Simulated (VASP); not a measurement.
# How plane-wave cutoff and PAW data sets change a VASP run on Co2Si, part 3 of 4

Aim: find what the plane-wave cutoff and PAW data sets change for Co2Si, and what they cost. The series runs use LDA. The start is a cell from a database of measured crystal structures.

VASP 6.6.1, plane waves and PAW; the level of theory is named at each step.

Still holding for the runs below: The magnetic state follows from one typed start and may not be the lowest. The k-mesh is coarse for a metal.

So far. Step 7 (Plane-wave cutoff: ENCUT = 350): Against the run before the energy moves by +1.06 meV an atom and the pressure by -0.25 GPa, after 17 cycles in 68 s.

## 8. Plane-wave cutoff: ENCUT = 430

Level of this step: LDA, spin-polarised from a ferromagnetic start; plane waves and PAW (Co, Si) (VASP).

File INCAR:

```
SYSTEM = Co2Si
PREC = Accurate
ENCUT = 430
EDIFF = 1E-06
NELM = 100
ISMEAR = -1
SIGMA = 0.05
LREAL = .FALSE.
ALGO = Normal
GGA = CA
NBANDS = 72
ISPIN = 2
MAGMOM = 2 2 2 2 2 2 2 2 0 0 0 0
LASPH = .TRUE.
LMAXMIX = 4
LORBIT = 11
LWAVE = .FALSE.
LCHARG = .FALSE.
KPAR = 8
ISIF = 2
```

File POSCAR:

```
Co2Si
1.0
    4.9180000000      0.0000000000      0.0000000000
    0.0000000000      3.7380000000      0.0000000000
    0.0000000000      0.0000000000      7.1090000000
Co Si
8 4
Direct
    0.9620000000      0.7500000000      0.2180000000
    0.0380000000      0.2500000000      0.7820000000
    0.5380000000      0.2500000000      0.7180000000
    0.4620000000      0.7500000000      0.2820000000
    0.8260000000      0.7500000000      0.5620000000
    0.1740000000      0.2500000000      0.4380000000
    0.6740000000      0.2500000000      0.0620000000
    0.3260000000      0.7500000000      0.9380000000
    0.2980000000      0.7500000000      0.6110000000
    0.7020000000      0.2500000000      0.3890000000
    0.2020000000      0.2500000000      0.1110000000
    0.7980000000      0.7500000000      0.8890000000
```

File KPOINTS:

```
Automatic mesh
0
Gamma
5 6 3
0 0 0
```

The projector-augmented-wave data sets are Co and Si (PBE family, release 64).

The run is started by

```
$ mpirun -np 8 vasp_std
```

What it wrote:

```text
[... set-up lines as in an earlier step ...]
 entering main loop
       N       E                     dE             d eps       ncg     rms          rms(c)
DAV:   1     0.624351637024E+03    0.62435E+03   -0.30969E+04  6912   0.131E+03
DAV:   2    -0.379577116741E+02   -0.66231E+03   -0.61328E+03  6912   0.317E+02
DAV:   3    -0.104714272168E+03   -0.66757E+02   -0.57820E+02  7376   0.121E+02
DAV:   4    -0.107251629305E+03   -0.25374E+01   -0.25088E+01  8000   0.247E+01
[...]
DAV:  15    -0.954098884808E+02    0.41764E-05   -0.10887E-04  8808   0.873E-02    0.411E-02
DAV:  16    -0.954098941279E+02   -0.56470E-05   -0.30712E-05  8304   0.314E-02    0.183E-02
DAV:  17    -0.954098947938E+02   -0.66593E-06   -0.48752E-06  6464   0.169E-02
   1 F= -.95409895E+02 E0= -.95360570E+02  d E =-.986504E-01  mag=     1.7675
```

Wall time 72 s (8 MPI ranks of AMD EPYC 7R43, shared host); peak memory 2.6 GiB.

From OUTCAR (step 8):

```text
  Total      -14.8547692    -15.8158515    -14.5419837      0.0000000      0.0000000      0.0000000
  in kB     -182.1126676   -193.8950960   -178.2780603      0.0000000      0.0000000      0.0000000
  external PRESSURE =    -184.7619413 kB  Pullay stress =       0.0000000 kB

 POSITION                                       TOTAL-FORCE (eV/Angst)
 -----------------------------------------------------------------------------------
      4.73112      2.80350      1.54976         0.009057     -0.000000     -0.094423
      0.18688      0.93450      5.55924        -0.009057      0.000000      0.094423
      2.64588      0.93450      5.10426        -0.009057      0.000000     -0.094423
      2.27212      2.80350      2.00474         0.009057     -0.000000      0.094423
      4.06227      2.80350      3.99526         0.023800     -0.000000      0.001614
      0.85573      0.93450      3.11374        -0.023800      0.000000     -0.001614
      3.31473      0.93450      0.44076        -0.023800     -0.000000      0.001614
      1.60327      2.80350      6.66824         0.023800     -0.000000     -0.001614
      1.46556      2.80350      4.34360        -0.154105      0.000000     -0.214254
      3.45244      0.93450      2.76540         0.154105     -0.000000      0.214254
      0.99344      0.93450      0.78910         0.154105     -0.000000     -0.214254
      3.92456      2.80350      6.31990        -0.154105      0.000000      0.214254
 -----------------------------------------------------------------------------------
    total drift:                                0.000000      0.000000      0.000000

  FREE ENERGIE OF THE ION-ELECTRON SYSTEM (eV)
  ---------------------------------------------------
  free  energy   TOTEN  =       -95.4098947938 eV

  energy  without entropy=      -95.3112443568  energy(sigma->0) =      -95.36056958

 magnetization (x)
# of ion       s       p       d       tot
------------------------------------------
    1       -0.000  -0.003   0.298   0.294
    2       -0.000  -0.003   0.298   0.294
    3       -0.000  -0.003   0.298   0.294
    4       -0.000  -0.003   0.298   0.294
    5       -0.002  -0.005   0.182   0.175
    6       -0.002  -0.005   0.182   0.175
    7       -0.002  -0.005   0.182   0.175
    8       -0.002  -0.005   0.182   0.175
    9       -0.002  -0.009   0.000  -0.011
   10       -0.002  -0.009   0.000  -0.011
   11       -0.002  -0.009   0.000  -0.011
   12       -0.002  -0.009   0.000  -0.011
--------------------------------------------------
tot         -0.017  -0.069   1.920   1.834

[... 1 part as in an earlier step ...]

[... 2 further parts left out ...]
[key lines of the parts left out:]
E-fermi :  10.8894
```

Against the run before the energy moves by +3.79 meV an atom and the pressure by +0.20 GPa, after 17 cycles in 72 s.

## 9. Plane-wave cutoff: ENCUT = 540

INCAR: that of step 8 with these lines changed.

```diff
@@ -2,3 +2,3 @@
 PREC = Accurate
-ENCUT = 430
+ENCUT = 540
 EDIFF = 1E-06
```

POSCAR is that of step 8.

KPOINTS is that of step 8.

The run is started by

```
$ mpirun -np 8 vasp_std
```

What it wrote:

```text
[... set-up lines as in an earlier step ...]
 entering main loop
       N       E                     dE             d eps       ncg     rms          rms(c)
DAV:   1     0.696164092117E+03    0.69616E+03   -0.36159E+04  6912   0.155E+03
DAV:   2    -0.257500564280E+02   -0.72191E+03   -0.66919E+03  6912   0.350E+02
DAV:   3    -0.103970333838E+03   -0.78220E+02   -0.67066E+02  7288   0.136E+02
DAV:   4    -0.107230010670E+03   -0.32597E+01   -0.32138E+01  8096   0.289E+01
[...]
DAV:  15    -0.954023796365E+02    0.43079E-05   -0.11107E-04  8800   0.885E-02    0.412E-02
DAV:  16    -0.954023852159E+02   -0.55794E-05   -0.31012E-05  8344   0.319E-02    0.184E-02
DAV:  17    -0.954023857918E+02   -0.57589E-06   -0.50016E-06  6536   0.171E-02
   1 F= -.95402386E+02 E0= -.95353065E+02  d E =-.986424E-01  mag=     1.7677
```

The job ended after 83 s (8 MPI ranks; peak memory 3.1 GiB; 9.9 min of CPU time).

From OUTCAR (step 9):

```text
  Total      -14.7780500    -15.7385254    -14.4632169      0.0000000      0.0000000      0.0000000
  in kB     -181.1721254   -192.9471134   -177.3124152      0.0000000      0.0000000      0.0000000
  external PRESSURE =    -183.8105514 kB  Pullay stress =       0.0000000 kB

 POSITION                                       TOTAL-FORCE (eV/Angst)
 -----------------------------------------------------------------------------------
      4.73112      2.80350      1.54976         0.009144     -0.000000     -0.094694
      0.18688      0.93450      5.55924        -0.009144      0.000000      0.094694
      2.64588      0.93450      5.10426        -0.009144     -0.000000     -0.094694
      2.27212      2.80350      2.00474         0.009144      0.000000      0.094694
      4.06227      2.80350      3.99526         0.023993     -0.000000      0.001510
      0.85573      0.93450      3.11374        -0.023993     -0.000000     -0.001510
      3.31473      0.93450      0.44076        -0.023993      0.000000      0.001510
      1.60327      2.80350      6.66824         0.023993     -0.000000     -0.001510
      1.46556      2.80350      4.34360        -0.154183     -0.000000     -0.214205
      3.45244      0.93450      2.76540         0.154183     -0.000000      0.214205
      0.99344      0.93450      0.78910         0.154183      0.000000     -0.214205
      3.92456      2.80350      6.31990        -0.154183     -0.000000      0.214205
 -----------------------------------------------------------------------------------
    total drift:                               -0.000000     -0.000000     -0.000000

  FREE ENERGIE OF THE ION-ELECTRON SYSTEM (eV)
  ---------------------------------------------------
  free  energy   TOTEN  =       -95.4023857918 eV

  energy  without entropy=      -95.3037434377  energy(sigma->0) =      -95.35306461

 magnetization (x)
# of ion       s       p       d       tot
------------------------------------------
    1       -0.000  -0.003   0.298   0.294
    2       -0.000  -0.003   0.298   0.294
    3       -0.000  -0.003   0.298   0.294
    4       -0.000  -0.003   0.298   0.294
    5       -0.002  -0.005   0.182   0.176
    6       -0.002  -0.005   0.182   0.176
    7       -0.002  -0.005   0.182   0.176
    8       -0.002  -0.005   0.182   0.176
    9       -0.002  -0.009   0.000  -0.011
   10       -0.002  -0.009   0.000  -0.011
   11       -0.002  -0.009   0.000  -0.011
   12       -0.002  -0.009   0.000  -0.011
--------------------------------------------------
tot         -0.017  -0.069   1.920   1.834

[... 1 part as in an earlier step ...]

[... 2 further parts left out ...]
[key lines of the parts left out:]
E-fermi :  10.8889
```

Against the run before the energy moves by +0.63 meV an atom and the pressure by +0.10 GPa, after 17 cycles in 83 s.

## 10. The plane-wave cutoff series as a table

This step: convergence of LDA results with the cutoff; plane waves and PAW (VASP 6.6.1).

Derived from the runs above.

Differences are taken from the run with ENCUT = 540. Results of the series, by row:

| setting | status | energy less the reference (meV/atom) | pressure (GPa) | largest force difference (meV/Å) | moment (μB) | SCF cycles | wall time (s) |
| --- | --- | --- | --- | --- | --- | --- | --- |
| ENCUT = 160 | converged | 1659 | -307 | 477.5 | 0.0105 | 16 | 23 |
| ENCUT = 200 | converged | 245.5 | -88.34 | 117.8 | 1.914 | 15 | 30 |
| ENCUT = 240 | converged | 29.41 | -30.65 | 35.45 | 1.755 | 18 | 44 |
| ENCUT = 270 | converged | 2.078 | -20.47 | 8.135 | 1.751 | 18 | 44 |
| ENCUT = 310 | converged | -5.47 | -18.42 | 2.31 | 1.765 | 17 | 53 |
| ENCUT = 350 | converged | -4.411 | -18.67 | 2.478 | 1.767 | 17 | 68 |
| ENCUT = 430 | converged | -0.6254 | -18.48 | 0.271 | 1.768 | 17 | 72 |
| ENCUT = 540 | converged | 0 | -18.38 | 0 | 1.768 | 17 | 83 |

## 11. PAW data sets: minimal 64: Co Si

This step: LDA, spin-polarised from a ferromagnetic start; plane waves and PAW (Co, Si) (VASP 6.6.1).

Data sets differ in which electrons are valence and how hard the partial waves are.

INCAR: that of step 9 with these lines changed.

```diff
@@ -2,3 +2,3 @@
 PREC = Accurate
-ENCUT = 540
+ENCUT = 400
 EDIFF = 1E-06
```

POSCAR is that of step 9.

KPOINTS is that of step 9.

The run is started by

```
$ mpirun -np 8 vasp_std
```

What it wrote:

```text
[... set-up lines as in an earlier step ...]
 entering main loop
       N       E                     dE             d eps       ncg     rms          rms(c)
DAV:   1     0.601343945773E+03    0.60134E+03   -0.29440E+04  6912   0.124E+03
DAV:   2    -0.419921538025E+02   -0.64334E+03   -0.59516E+03  6912   0.307E+02
DAV:   3    -0.104917808840E+03   -0.62926E+02   -0.54912E+02  7368   0.116E+02
DAV:   4    -0.107261996053E+03   -0.23442E+01   -0.23184E+01  8008   0.236E+01
DAV:   5    -0.107334910323E+03   -0.72914E-01   -0.72886E-01  8856   0.338E+00    0.388E+01
DAV:   6    -0.110490212564E+03   -0.31553E+01   -0.11559E+02  8288   0.114E+02    0.343E+01
DAV:   7    -0.977005265330E+02    0.12790E+02   -0.56546E+01  7992   0.942E+01    0.232E+01
DAV:   8    -0.985964461834E+02   -0.89592E+00   -0.18993E+01  8680   0.741E+01    0.226E+01
DAV:   9    -0.954491253533E+02    0.31473E+01   -0.47657E+00  8912   0.344E+01    0.458E+00
DAV:  10    -0.954431510694E+02    0.59743E-02   -0.88886E-01  8216   0.607E+00    0.241E+00
DAV:  11    -0.954257270074E+02    0.17424E-01   -0.78026E-02  9184   0.228E+00    0.114E+00
DAV:  12    -0.954244972652E+02    0.12297E-02   -0.11310E-02  8856   0.725E-01    0.304E-01
DAV:  13    -0.954243051453E+02    0.19212E-03   -0.13025E-03  8688   0.241E-01    0.177E-01
DAV:  14    -0.954242981025E+02    0.70429E-05   -0.17641E-04  9144   0.105E-01    0.882E-02
DAV:  15    -0.954242939661E+02    0.41363E-05   -0.10798E-04  8832   0.870E-02    0.411E-02
DAV:  16    -0.954242995627E+02   -0.55966E-05   -0.30667E-05  8312   0.314E-02    0.185E-02
DAV:  17    -0.954243001969E+02   -0.63427E-06   -0.48938E-06  6488   0.170E-02
   1 F= -.95424300E+02 E0= -.95374970E+02  d E =-.986603E-01  mag=     1.7675
```

It took 69 s on 8 MPI ranks; peak memory 2.4 GiB; 8.3 min of CPU time.

Parts of OUTCAR (step 11):

```text
   ENCUT  =  400.0 eV  29.40 Ry    5.42 a.u.   8.02  6.10 11.59*2*pi/ulx,y,z

   NELECT =      88.0000    total number of electrons

 E-fermi :  10.8905

 spin component 1
 k-point     1 :       0.0000    0.0000    0.0000
  band No.  band energies     occupation
    ...
     42      10.5226      0.99936
     43      10.6212      0.99544
     44      10.6904      0.98206
     45      10.7976      0.86505
     46      10.8453      0.71176
     47      11.2290      0.00115
     48      11.6687      0.00000
     49      12.4298      0.00000
     50      12.7643      0.00000
     51      13.1853      0.00000
    ...

 k-point     2 :       0.2000    0.0000    0.0000
  band No.  band energies     occupation
    ...
     41      10.3879      0.99996
     42      10.5672      0.99845
     43      10.6375      0.99369
     44      10.6580      0.99052
     45      10.8385      0.73876
     46      10.9706      0.16766
     47      11.3387      0.00013
     48      12.1893      0.00000
     49      13.2446      0.00000
     50      13.3091      0.00000
    ...

  Total      -14.9887094    -15.9454143    -14.6700944     -0.0000000      0.0000000      0.0000000
  in kB     -183.7547134   -195.4834768   -179.8486394     -0.0000000      0.0000000      0.0000000
  external PRESSURE =    -186.3622765 kB  Pullay stress =       0.0000000 kB

 POSITION                                       TOTAL-FORCE (eV/Angst)
 -----------------------------------------------------------------------------------
      4.73112      2.80350      1.54976         0.008471     -0.000000     -0.093504
      0.18688      0.93450      5.55924        -0.008471      0.000000      0.093504
      2.64588      0.93450      5.10426        -0.008471      0.000000     -0.093504
      2.27212      2.80350      2.00474         0.008471      0.000000      0.093504
      4.06227      2.80350      3.99526         0.023086     -0.000000      0.001282
      0.85573      0.93450      3.11374        -0.023086      0.000000     -0.001282
      3.31473      0.93450      0.44076        -0.023086      0.000000      0.001282
      1.60327      2.80350      6.66824         0.023086     -0.000000     -0.001282
      1.46556      2.80350      4.34360        -0.153847     -0.000000     -0.214187
      3.45244      0.93450      2.76540         0.153847      0.000000      0.214187
      0.99344      0.93450      0.78910         0.153847     -0.000000     -0.214187
      3.92456      2.80350      6.31990        -0.153847      0.000000      0.214187
 -----------------------------------------------------------------------------------
    total drift:                               -0.000000      0.000000     -0.000000

  FREE ENERGIE OF THE ION-ELECTRON SYSTEM (eV)
  ---------------------------------------------------
  free  energy   TOTEN  =       -95.4243001969 eV

  energy  without entropy=      -95.3256398843  energy(sigma->0) =      -95.37497004

[... 7 parts as in an earlier step ...]

[... 15 further parts left out ...]
```

Numbers from this step:

| Property | Result |
| --- | --- |
| free energy (TOTEN) | -95.4243 eV |
| energy at zero smearing | -95.3750 eV |
| pressure | -18.64 GPa |

The series starts at -7.9479 eV an atom and -18.64 GPa, after 17 cycles in 69 s.

## 12. PAW data sets: recommended 54: Co Si

INCAR is that of step 11.

POSCAR is that of step 11.

KPOINTS is that of step 11.

PAW data sets: Co and Si (PBE family, release 54).

The run is started by

```
$ mpirun -np 8 vasp_std
```

What it wrote:

```text
[... set-up lines as in an earlier step ...]
 entering main loop
       N       E                     dE             d eps       ncg     rms          rms(c)
[... 17 cycles as in an earlier step ...]
   1 F= -.95424300E+02 E0= -.95374970E+02  d E =-.986603E-01  mag=     1.7675
```

It took 65 s on 8 MPI ranks; peak memory 2.5 GiB.

From OUTCAR (step 12):

```text
[... 7 parts as in an earlier step ...]

[... 1 further part left out ...]
[key lines of the parts left out:]
E-fermi :  10.8905
```

With 88 valence electrons the pressure is -18.64 GPa, +0.00 GPa from the first of the series, after 17 cycles in 65 s.

## 13. PAW data sets: semicore 64: Co sv Si

This step: LDA, spin-polarised from a ferromagnetic start; plane waves and PAW (Co_sv, Si) (VASP 6.6.1).

INCAR: that of step 12 with these lines changed.

```diff
@@ -2,3 +2,3 @@
 PREC = Accurate
-ENCUT = 400
+ENCUT = 510
 EDIFF = 1E-06
@@ -10,3 +10,3 @@
 GGA = CA
-NBANDS = 72
+NBANDS = 110
 ISPIN = 2
```

POSCAR is that of step 12.

KPOINTS is that of step 12.

PAW data sets: Co_sv and Si (PBE family, release 64).

The run is started by

```
$ mpirun -np 8 vasp_std
```

What it wrote:

```text
[... set-up lines as in an earlier step ...]
 entering main loop
       N       E                     dE             d eps       ncg     rms          rms(c)
DAV:   1     0.403012467682E+04    0.40301E+04   -0.65764E+04 12584   0.342E+03
DAV:   2     0.856808176115E+03   -0.31733E+04   -0.30301E+04 12032   0.108E+03
DAV:   3    -0.671185839870E+00   -0.85748E+03   -0.80220E+03 15516   0.589E+02
DAV:   4    -0.101840864184E+03   -0.10117E+03   -0.98859E+02 16558   0.256E+02
[...]
DAV:  15    -0.959812487359E+02   -0.67017E-05   -0.72026E-05 16920   0.833E-02    0.794E-02
DAV:  16    -0.959812437520E+02    0.49839E-05   -0.98232E-06 13912   0.628E-02    0.352E-02
DAV:  17    -0.959812432974E+02    0.45453E-06   -0.27202E-06  8728   0.251E-02
   1 F= -.95981243E+02 E0= -.95932336E+02  d E =-.978155E-01  mag=     1.7927
```

Elapsed: 2.7 min, on 8 MPI ranks; peak memory 3.9 GiB; 20 min of CPU time.

OUTCAR, selected parts (step 13):

```text
  Total      -16.4462222    -17.5288023    -16.1576067     -0.0000000      0.0000000      0.0000000
  in kB     -201.6231517   -214.8950886   -198.0848578     -0.0000000      0.0000000      0.0000000
  external PRESSURE =    -204.8676993 kB  Pullay stress =       0.0000000 kB

 POSITION                                       TOTAL-FORCE (eV/Angst)
 -----------------------------------------------------------------------------------
      4.73112      2.80350      1.54976         0.020271     -0.000000     -0.101526
      0.18688      0.93450      5.55924        -0.020271      0.000000      0.101526
      2.64588      0.93450      5.10426        -0.020271     -0.000000     -0.101526
      2.27212      2.80350      2.00474         0.020271      0.000000      0.101526
      4.06227      2.80350      3.99526         0.025065     -0.000000      0.006817
      0.85573      0.93450      3.11374        -0.025065      0.000000     -0.006817
      3.31473      0.93450      0.44076        -0.025065     -0.000000      0.006817
      1.60327      2.80350      6.66824         0.025065      0.000000     -0.006817
      1.46556      2.80350      4.34360        -0.151733      0.000000     -0.212807
      3.45244      0.93450      2.76540         0.151733     -0.000000      0.212807
      0.99344      0.93450      0.78910         0.151733     -0.000000     -0.212807
      3.92456      2.80350      6.31990        -0.151733      0.000000      0.212807
 -----------------------------------------------------------------------------------
    total drift:                                0.000000      0.000000     -0.000000

  FREE ENERGIE OF THE ION-ELECTRON SYSTEM (eV)
  ---------------------------------------------------
  free  energy   TOTEN  =       -95.9812432974 eV

  energy  without entropy=      -95.8834278282  energy(sigma->0) =      -95.93233556

 magnetization (x)
# of ion       s       p       d       tot
------------------------------------------
    1        0.000  -0.000   0.300   0.299
    2        0.000  -0.000   0.300   0.299
    3        0.000  -0.000   0.300   0.299
    4        0.000  -0.000   0.300   0.299
    5       -0.001  -0.001   0.185   0.183
    6       -0.001  -0.001   0.185   0.183
    7       -0.001  -0.001   0.185   0.183
    8       -0.001  -0.001   0.185   0.183
    9       -0.002  -0.009   0.000  -0.012
   10       -0.002  -0.009   0.000  -0.012
   11       -0.002  -0.009   0.000  -0.012
   12       -0.002  -0.009   0.000  -0.012
--------------------------------------------------
tot         -0.011  -0.045   1.937   1.881

[... 3 further parts left out ...]
[key lines of the parts left out:]
E-fermi :  12.0277
```

With 152 valence electrons the pressure is -20.49 GPa, -1.85 GPa from the first of the series, after 17 cycles in 2.7 min.

(Continued in part 4 of 4.)

[Lines on the potential files, build, host, timing and source positions are cut from VASP's logs without a mark.]

[Logs are printed without paths, hosts, clocks, repeated set-up lines and the standing remarks that a program may print on its own settings, such as how far it seeks lower states.]

[Hosts, paths, dates, database ids (printed as entryN), source tags and the programs' standing remarks are cut or masked in the printed files.]

[A measured line is paired with the nearest computed mode of its activity, which favours agreement.]

[In band tables of VASP the shares of atoms and orbitals are scaled to a sum of 1 inside the atoms' spheres.]
